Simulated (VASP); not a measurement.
# GdSe (Fm-3m) in VASP: notebook, part 2 of 9

VASP 6.6.1.

## (4) Equation of state, PBE, collinear spin, ferromagnetic start, 23.30 Å³/atom

File INCAR:

```
PREC = Accurate
ENCUT = 900
EDIFF = 1E-8
ISMEAR = 0
SIGMA = 0.02
LREAL = False
LASPH = True
NELM = 100
ALGO = Normal
ISIF = 2
LWAVE = False
LCHARG = False
ISPIN = 2
MAGMOM = 7 0
LORBIT = 11
LMAXMIX = 6
GGA = PE
ADDGRID = False
```

File KPOINTS:

```
Automatic mesh
0
Gamma
  12 12 12
```

File POSCAR:

```
GdSe
1.0
    0.0000000000      2.8563515425      2.8563515425
    2.8563515425      0.0000000000      2.8563515425
    2.8563515425      2.8563515425      0.0000000000
Gd Se
1 1
Direct
    0.0000000000      0.0000000000      0.0000000000
    0.5000000000      0.5000000000      0.5000000000
```

Potentials or basis: VASP PAW PBE potentials, release 64 (Gd, Se).

Command:

```
cat potpaw_PBE.64/Gd/POTCAR potpaw_PBE.64/Se/POTCAR > POTCAR
mpirun -np 1 vasp_std > vasp.out
```

Wall time 11 min (1 thread of Intel Xeon Platinum 8488C (Sapphire Rapids), shared host); peak memory 0.5 GiB.

The run converged. Its results:

| Item | Value |
| --- | --- |
| Free energy | -18.8563 eV |
| Pressure | 6.1 GPa |
| Band gap on the k mesh | none (metal or under the smearing width) |
| Net moment | 6.81 μB per cell |
| Site moments | Gd +6.64; Se -0.03 μB |
| Valence electrons inside the program's atomic spheres | Gd 15.29; Se 3.98 |

Caveat: spin-orbit coupling is left out, which moves the levels of the heavy elements; a cell with one magnetic atom can't hold antiferromagnetic order, which such compounds often take; without U or exact exchange the f levels are misplaced, which can shift volumes.

## (5) Equation of state, PBE, collinear spin, ferromagnetic start, 24.75 Å³/atom

INCAR is that of step 4.

KPOINTS is that of step 4.

File POSCAR:

```
GdSe
1.0
    0.0000000000      2.9140711651      2.9140711651
    2.9140711651      0.0000000000      2.9140711651
    2.9140711651      2.9140711651      0.0000000000
Gd Se
1 1
Direct
    0.0000000000      0.0000000000      0.0000000000
    0.5000000000      0.5000000000      0.5000000000
```

Command:

```
cat potpaw_PBE.64/Gd/POTCAR potpaw_PBE.64/Se/POTCAR > POTCAR
mpirun -np 1 vasp_std > vasp.out
```

Wall time 11 min (1 thread of Intel Xeon Platinum 8488C (Sapphire Rapids), shared host); peak memory 0.52 GiB.

It converged, with:

```
Free energy                                           : -18.9175 eV
Pressure                                              : 1.0 GPa
Band gap on the k mesh                                : none (metal or under the smearing width)
Net moment                                            : 6.80 μB per cell
Site moments                                          : Gd +6.63; Se -0.03 μB
Valence electrons inside the program's atomic spheres : Gd 15.26; Se 3.94
```

Caveat: spin-orbit coupling is left out, which moves the levels of the heavy elements; a cell with one magnetic atom can't hold antiferromagnetic order, which such compounds often take; without U or exact exchange the f levels are misplaced, which can shift volumes.

## (6) Equation of state, PBE, collinear spin, ferromagnetic start, 23.30 Å³/atom

Changes to INCAR since step 5:

```diff
@@ -1,6 +1,6 @@
 PREC = Accurate
-ENCUT = 900
-EDIFF = 1E-8
+ENCUT = 250
+EDIFF = 1E-6
 ISMEAR = 0
-SIGMA = 0.02
+SIGMA = 0.05
 LREAL = False
```

File KPOINTS:

```
Automatic mesh
0
Gamma
  2 2 2
```

File POSCAR:

```
GdSe
1.0
    0.0000000000      2.8563515425      2.8563515425
    2.8563515425      0.0000000000      2.8563515425
    2.8563515425      2.8563515425      0.0000000000
Gd Se
1 1
Direct
    0.0000000000      0.0000000000      0.0000000000
    0.5000000000      0.5000000000      0.5000000000
```

Potentials or basis: VASP PAW PBE potentials, release 64 (Gd, Se).

Command:

```
cat potpaw_PBE.64/Gd/POTCAR potpaw_PBE.64/Se/POTCAR > POTCAR
mpirun -np 1 vasp_std > vasp.out
```

Wall time 14 s (1 thread of Intel Xeon Platinum 8488C (Sapphire Rapids), shared host); peak memory 0.15 GiB.

The run converged, but a check on its numbers failed (symmetry, net force, bounds or a known fault of this set-up), so they aren't taken as properties of the crystal.

Caveat: the k mesh is coarse (spacing up to 0.95 Å⁻¹), so the values aren't converged; the cutoff lies under the usual one of these potentials, so the numbers hold a large basis-set error; spin-orbit coupling is left out, which moves the levels of the heavy elements; a cell with one magnetic atom can't hold antiferromagnetic order, which such compounds often take; without U or exact exchange the f levels are misplaced, which can shift volumes.

## (7) Equation of state, PBE, collinear spin, ferromagnetic start, 24.75 Å³/atom

INCAR is that of step 6.

KPOINTS is that of step 6.

File POSCAR:

```
GdSe
1.0
    0.0000000000      2.9140711651      2.9140711651
    2.9140711651      0.0000000000      2.9140711651
    2.9140711651      2.9140711651      0.0000000000
Gd Se
1 1
Direct
    0.0000000000      0.0000000000      0.0000000000
    0.5000000000      0.5000000000      0.5000000000
```

Command:

```
cat potpaw_PBE.64/Gd/POTCAR potpaw_PBE.64/Se/POTCAR > POTCAR
mpirun -np 1 vasp_std > vasp.out
```

Wall time 25 s (1 thread of Intel Xeon Platinum 8488C (Sapphire Rapids), shared host); peak memory 0.15 GiB.

The run converged, but a check on its numbers failed (symmetry, net force, bounds or a known fault of this set-up), so they aren't taken as properties of the crystal.

Caveat: the k mesh is coarse (spacing up to 0.93 Å⁻¹), so the values aren't converged; the cutoff lies under the usual one of these potentials, so the numbers hold a large basis-set error; spin-orbit coupling is left out, which moves the levels of the heavy elements; a cell with one magnetic atom can't hold antiferromagnetic order, which such compounds often take; without U or exact exchange the f levels are misplaced, which can shift volumes.

## (8) Equation of state, PBE, collinear spin, ferromagnetic start, 23.30 Å³/atom

Changes to INCAR since step 7:

```diff
@@ -1,3 +1,3 @@
 PREC = Accurate
-ENCUT = 250
+ENCUT = 300
 EDIFF = 1E-6
```

KPOINTS is that of step 7.

File POSCAR:

```
GdSe
1.0
    0.0000000000      2.8563515425      2.8563515425
    2.8563515425      0.0000000000      2.8563515425
    2.8563515425      2.8563515425      0.0000000000
Gd Se
1 1
Direct
    0.0000000000      0.0000000000      0.0000000000
    0.5000000000      0.5000000000      0.5000000000
```

Command:

```
cat potpaw_PBE.64/Gd/POTCAR potpaw_PBE.64/Se/POTCAR > POTCAR
mpirun -np 1 vasp_std > vasp.out
```

Run time: 21 s. Hardware: 1 thread of Intel Xeon Platinum 8488C (Sapphire Rapids), shared host; peak memory 0.15 GiB.

The run converged, but a check on its numbers failed (symmetry, net force, bounds or a known fault of this set-up), so they aren't taken as properties of the crystal.

Caveat: the k mesh is coarse (spacing up to 0.95 Å⁻¹), so the values aren't converged; the cutoff lies under the usual one of these potentials, so the numbers hold a large basis-set error; spin-orbit coupling is left out, which moves the levels of the heavy elements; a cell with one magnetic atom can't hold antiferromagnetic order, which such compounds often take; without U or exact exchange the f levels are misplaced, which can shift volumes.

## (9) Equation of state, PBE, collinear spin, ferromagnetic start, 24.75 Å³/atom

INCAR is that of step 8.

KPOINTS is that of step 8.

File POSCAR:

```
GdSe
1.0
    0.0000000000      2.9140711651      2.9140711651
    2.9140711651      0.0000000000      2.9140711651
    2.9140711651      2.9140711651      0.0000000000
Gd Se
1 1
Direct
    0.0000000000      0.0000000000      0.0000000000
    0.5000000000      0.5000000000      0.5000000000
```

Potentials or basis: VASP PAW PBE potentials, release 64 (Gd, Se).

Command:

```
cat potpaw_PBE.64/Gd/POTCAR potpaw_PBE.64/Se/POTCAR > POTCAR
mpirun -np 1 vasp_std > vasp.out
```

It took 30 s on 1 thread of Intel Xeon Platinum 8488C (Sapphire Rapids), shared host; peak memory 0.16 GiB.

The run converged, but a check on its numbers failed (symmetry, net force, bounds or a known fault of this set-up), so they aren't taken as properties of the crystal.

Caveat: the k mesh is coarse (spacing up to 0.93 Å⁻¹), so the values aren't converged; the cutoff lies under the usual one of these potentials, so the numbers hold a large basis-set error; spin-orbit coupling is left out, which moves the levels of the heavy elements; a cell with one magnetic atom can't hold antiferromagnetic order, which such compounds often take; without U or exact exchange the f levels are misplaced, which can shift volumes.

## (10) Equation of state, PBE, collinear spin, ferromagnetic start, 23.30 Å³/atom

Changes to INCAR since step 9:

```diff
@@ -1,3 +1,3 @@
 PREC = Accurate
-ENCUT = 300
+ENCUT = 400
 EDIFF = 1E-6
```

KPOINTS is that of step 9.

File POSCAR:

```
GdSe
1.0
    0.0000000000      2.8563515425      2.8563515425
    2.8563515425      0.0000000000      2.8563515425
    2.8563515425      2.8563515425      0.0000000000
Gd Se
1 1
Direct
    0.0000000000      0.0000000000      0.0000000000
    0.5000000000      0.5000000000      0.5000000000
```

Command:

```
cat potpaw_PBE.64/Gd/POTCAR potpaw_PBE.64/Se/POTCAR > POTCAR
mpirun -np 1 vasp_std > vasp.out
```

Run time: 31 s. Hardware: 1 thread of Intel Xeon Platinum 8488C (Sapphire Rapids), shared host; peak memory 0.18 GiB.

These settings aren't checked as converged: the numbers below hold their error.

What came out:

```yaml
Free_energy: -18.7539 eV
Pressure: 6.9 GPa
Band_gap_on_the_k_mesh: none (metal or under the smearing width)
Net_moment: 7.12 μB per cell
Site_moments: Gd +6.77; Se +0.02 μB
Valence_electrons_inside_the_program's_atomic_spheres: Gd 15.24; Se 4.03
```

Caveat: the k mesh is coarse (spacing up to 0.95 Å⁻¹), so the values aren't converged; the cutoff is under 1.25 times the usual one of these potentials, so pressure, stress and relaxed cells hold a basis-set (Pulay) error; spin-orbit coupling is left out, which moves the levels of the heavy elements; a cell with one magnetic atom can't hold antiferromagnetic order, which such compounds often take; without U or exact exchange the f levels are misplaced, which can shift volumes.

## (11) Equation of state, PBE, collinear spin, ferromagnetic start, 24.75 Å³/atom

INCAR is that of step 10.

KPOINTS is that of step 10.

File POSCAR:

```
GdSe
1.0
    0.0000000000      2.9140711651      2.9140711651
    2.9140711651      0.0000000000      2.9140711651
    2.9140711651      2.9140711651      0.0000000000
Gd Se
1 1
Direct
    0.0000000000      0.0000000000      0.0000000000
    0.5000000000      0.5000000000      0.5000000000
```

Command:

```
cat potpaw_PBE.64/Gd/POTCAR potpaw_PBE.64/Se/POTCAR > POTCAR
mpirun -np 1 vasp_std > vasp.out
```

It took 27 s on 1 thread of Intel Xeon Platinum 8488C (Sapphire Rapids), shared host; peak memory 0.18 GiB.

The run converged, but some of its settings lie outside the range that counts as converged, so its numbers aren't taken as properties of the crystal.

What came out:

```yaml
Free_energy: -18.8364 eV
Pressure: 1.8 GPa
Band_gap_on_the_k_mesh: none (metal or under the smearing width)
Net_moment: 6.97 μB per cell
Site_moments: Gd +6.70; Se +0.01 μB
Valence_electrons_inside_the_program's_atomic_spheres: Gd 15.22; Se 3.99
```

Caveat: the k mesh is coarse (spacing up to 0.93 Å⁻¹), so the values aren't converged; the cutoff is under 1.25 times the usual one of these potentials, so pressure, stress and relaxed cells hold a basis-set (Pulay) error; spin-orbit coupling is left out, which moves the levels of the heavy elements; a cell with one magnetic atom can't hold antiferromagnetic order, which such compounds often take; without U or exact exchange the f levels are misplaced, which can shift volumes.

## (12) Equation of state, PBE, collinear spin, ferromagnetic start, 23.30 Å³/atom

Changes to INCAR since step 11:

```diff
@@ -1,3 +1,3 @@
 PREC = Accurate
-ENCUT = 400
+ENCUT = 450
 EDIFF = 1E-6
```

KPOINTS is that of step 11.

File POSCAR:

```
GdSe
1.0
    0.0000000000      2.8563515425      2.8563515425
    2.8563515425      0.0000000000      2.8563515425
    2.8563515425      2.8563515425      0.0000000000
Gd Se
1 1
Direct
    0.0000000000      0.0000000000      0.0000000000
    0.5000000000      0.5000000000      0.5000000000
```

Potentials or basis: VASP PAW PBE potentials, release 64 (Gd, Se).

Command:

```
cat potpaw_PBE.64/Gd/POTCAR potpaw_PBE.64/Se/POTCAR > POTCAR
mpirun -np 1 vasp_std > vasp.out
```

It took 24 s on 1 thread of Intel Xeon Platinum 8488C (Sapphire Rapids), shared host; peak memory 0.18 GiB.

The run converged, but some of its settings lie outside the range that counts as converged, so its numbers aren't taken as properties of the crystal.

Results:

```
Free energy                                           : -18.7644 eV
Pressure                                              : 6.8 GPa
Band gap on the k mesh                                : none (metal or under the smearing width)
Net moment                                            : 7.12 μB per cell
Site moments                                          : Gd +6.78; Se +0.02 μB
Valence electrons inside the program's atomic spheres : Gd 15.24; Se 4.03
```

Caveat: the k mesh is coarse (spacing up to 0.95 Å⁻¹), so the values aren't converged; spin-orbit coupling is left out, which moves the levels of the heavy elements; a cell with one magnetic atom can't hold antiferromagnetic order, which such compounds often take; without U or exact exchange the f levels are misplaced, which can shift volumes.

## (13) Equation of state, PBE, collinear spin, ferromagnetic start, 24.75 Å³/atom

INCAR is that of step 12.

KPOINTS is that of step 12.

File POSCAR:

```
GdSe
1.0
    0.0000000000      2.9140711651      2.9140711651
    2.9140711651      0.0000000000      2.9140711651
    2.9140711651      2.9140711651      0.0000000000
Gd Se
1 1
Direct
    0.0000000000      0.0000000000      0.0000000000
    0.5000000000      0.5000000000      0.5000000000
```

Command:

```
cat potpaw_PBE.64/Gd/POTCAR potpaw_PBE.64/Se/POTCAR > POTCAR
mpirun -np 1 vasp_std > vasp.out
```

Run time: 53 s. Hardware: 1 thread of Intel Xeon Platinum 8488C (Sapphire Rapids), shared host; peak memory 0.2 GiB.

The run converged, but some of its settings lie outside the range that counts as converged, so its numbers aren't taken as properties of the crystal.

What came out:

```
Free energy                                           : -18.8490 eV
Pressure                                              : 1.8 GPa
Band gap on the k mesh                                : none (metal or under the smearing width)
Net moment                                            : 6.98 μB per cell
Site moments                                          : Gd +6.70; Se +0.01 μB
Valence electrons inside the program's atomic spheres : Gd 15.22; Se 3.99
```

Caveat: the k mesh is coarse (spacing up to 0.93 Å⁻¹), so the values aren't converged; spin-orbit coupling is left out, which moves the levels of the heavy elements; a cell with one magnetic atom can't hold antiferromagnetic order, which such compounds often take; without U or exact exchange the f levels are misplaced, which can shift volumes.

## (14) Equation of state, PBE, collinear spin, ferromagnetic start, 23.30 Å³/atom

Changes to INCAR since step 13:

```diff
@@ -1,3 +1,3 @@
 PREC = Accurate
-ENCUT = 450
+ENCUT = 550
 EDIFF = 1E-6
```

KPOINTS is that of step 13.

File POSCAR:

```
GdSe
1.0
    0.0000000000      2.8563515425      2.8563515425
    2.8563515425      0.0000000000      2.8563515425
    2.8563515425      2.8563515425      0.0000000000
Gd Se
1 1
Direct
    0.0000000000      0.0000000000      0.0000000000
    0.5000000000      0.5000000000      0.5000000000
```

Command:

```
cat potpaw_PBE.64/Gd/POTCAR potpaw_PBE.64/Se/POTCAR > POTCAR
mpirun -np 1 vasp_std > vasp.out
```

It took 30 s on 1 thread of Intel Xeon Platinum 8488C (Sapphire Rapids), shared host; peak memory 0.21 GiB.

These settings aren't checked as converged: the numbers below hold their error.

Results:

| Quantity | Value |
| --- | --- |
| Free energy | -18.7714 eV |
| Pressure | 7.1 GPa |
| Band gap on the k mesh | none (metal or under the smearing width) |
| Net moment | 7.12 μB per cell |
| Site moments | Gd +6.78; Se +0.02 μB |
| Valence electrons inside the program's atomic spheres | Gd 15.24; Se 4.03 |

Caveat: the k mesh is coarse (spacing up to 0.95 Å⁻¹), so the values aren't converged; spin-orbit coupling is left out, which moves the levels of the heavy elements; a cell with one magnetic atom can't hold antiferromagnetic order, which such compounds often take; without U or exact exchange the f levels are misplaced, which can shift volumes.

## (15) Equation of state, PBE, collinear spin, ferromagnetic start, 24.75 Å³/atom

INCAR is that of step 14.

KPOINTS is that of step 14.

File POSCAR:

```
GdSe
1.0
    0.0000000000      2.9140711651      2.9140711651
    2.9140711651      0.0000000000      2.9140711651
    2.9140711651      2.9140711651      0.0000000000
Gd Se
1 1
Direct
    0.0000000000      0.0000000000      0.0000000000
    0.5000000000      0.5000000000      0.5000000000
```

Potentials or basis: VASP PAW PBE potentials, release 64 (Gd, Se).

Command:

```
cat potpaw_PBE.64/Gd/POTCAR potpaw_PBE.64/Se/POTCAR > POTCAR
mpirun -np 1 vasp_std > vasp.out
```

It took 46 s on 1 thread of Intel Xeon Platinum 8488C (Sapphire Rapids), shared host; peak memory 0.21 GiB.

The run converged, but some of its settings lie outside the range that counts as converged, so its numbers aren't taken as properties of the crystal.

What came out:

| Item | Value |
| --- | --- |
| Free energy | -18.8547 eV |
| Pressure | 2.1 GPa |
| Band gap on the k mesh | none (metal or under the smearing width) |
| Net moment | 6.98 μB per cell |
| Site moments | Gd +6.70; Se +0.01 μB |
| Valence electrons inside the program's atomic spheres | Gd 15.22; Se 3.99 |

Caveat: the k mesh is coarse (spacing up to 0.93 Å⁻¹), so the values aren't converged; spin-orbit coupling is left out, which moves the levels of the heavy elements; a cell with one magnetic atom can't hold antiferromagnetic order, which such compounds often take; without U or exact exchange the f levels are misplaced, which can shift volumes.

## (16) Equation of state, PBE, collinear spin, ferromagnetic start, 23.30 Å³/atom

Changes to INCAR since step 15:

```diff
@@ -1,3 +1,3 @@
 PREC = Accurate
-ENCUT = 550
+ENCUT = 700
 EDIFF = 1E-6
```

KPOINTS is that of step 15.

File POSCAR:

```
GdSe
1.0
    0.0000000000      2.8563515425      2.8563515425
    2.8563515425      0.0000000000      2.8563515425
    2.8563515425      2.8563515425      0.0000000000
Gd Se
1 1
Direct
    0.0000000000      0.0000000000      0.0000000000
    0.5000000000      0.5000000000      0.5000000000
```

Command:

```
cat potpaw_PBE.64/Gd/POTCAR potpaw_PBE.64/Se/POTCAR > POTCAR
mpirun -np 1 vasp_std > vasp.out
```

It took 46 s on 1 thread of Intel Xeon Platinum 8488C (Sapphire Rapids), shared host; peak memory 0.25 GiB.

The run converged, but some of its settings lie outside the range that counts as converged, so its numbers aren't taken as properties of the crystal.

Results:

```yaml
Free_energy: -18.7753 eV
Pressure: 7.6 GPa
Band_gap_on_the_k_mesh: none (metal or under the smearing width)
Net_moment: 7.12 μB per cell
Site_moments: Gd +6.77; Se +0.02 μB
Valence_electrons_inside_the_program's_atomic_spheres: Gd 15.24; Se 4.03
```

Caveat: the k mesh is coarse (spacing up to 0.95 Å⁻¹), so the values aren't converged; spin-orbit coupling is left out, which moves the levels of the heavy elements; a cell with one magnetic atom can't hold antiferromagnetic order, which such compounds often take; without U or exact exchange the f levels are misplaced, which can shift volumes.

## (17) Equation of state, PBE, collinear spin, ferromagnetic start, 24.75 Å³/atom

INCAR is that of step 16.

KPOINTS is that of step 16.

File POSCAR:

```
GdSe
1.0
    0.0000000000      2.9140711651      2.9140711651
    2.9140711651      0.0000000000      2.9140711651
    2.9140711651      2.9140711651      0.0000000000
Gd Se
1 1
Direct
    0.0000000000      0.0000000000      0.0000000000
    0.5000000000      0.5000000000      0.5000000000
```

Command:

```
cat potpaw_PBE.64/Gd/POTCAR potpaw_PBE.64/Se/POTCAR > POTCAR
mpirun -np 1 vasp_std > vasp.out
```

Run time: 53 s. Hardware: 1 thread of Intel Xeon Platinum 8488C (Sapphire Rapids), shared host; peak memory 0.24 GiB.

The run converged, but some of its settings lie outside the range that counts as converged, so its numbers aren't taken as properties of the crystal.

Results:

- Free energy: -18.8584 eV
- Pressure: 2.2 GPa
- Band gap on the k mesh: none (metal or under the smearing width)
- Net moment: 6.98 μB per cell
- Site moments: Gd +6.70; Se +0.01 μB
- Valence electrons inside the program's atomic spheres: Gd 15.22; Se 3.99

Caveat: the k mesh is coarse (spacing up to 0.93 Å⁻¹), so the values aren't converged; spin-orbit coupling is left out, which moves the levels of the heavy elements; a cell with one magnetic atom can't hold antiferromagnetic order, which such compounds often take; without U or exact exchange the f levels are misplaced, which can shift volumes.

(Continued in part 3 of 9.)
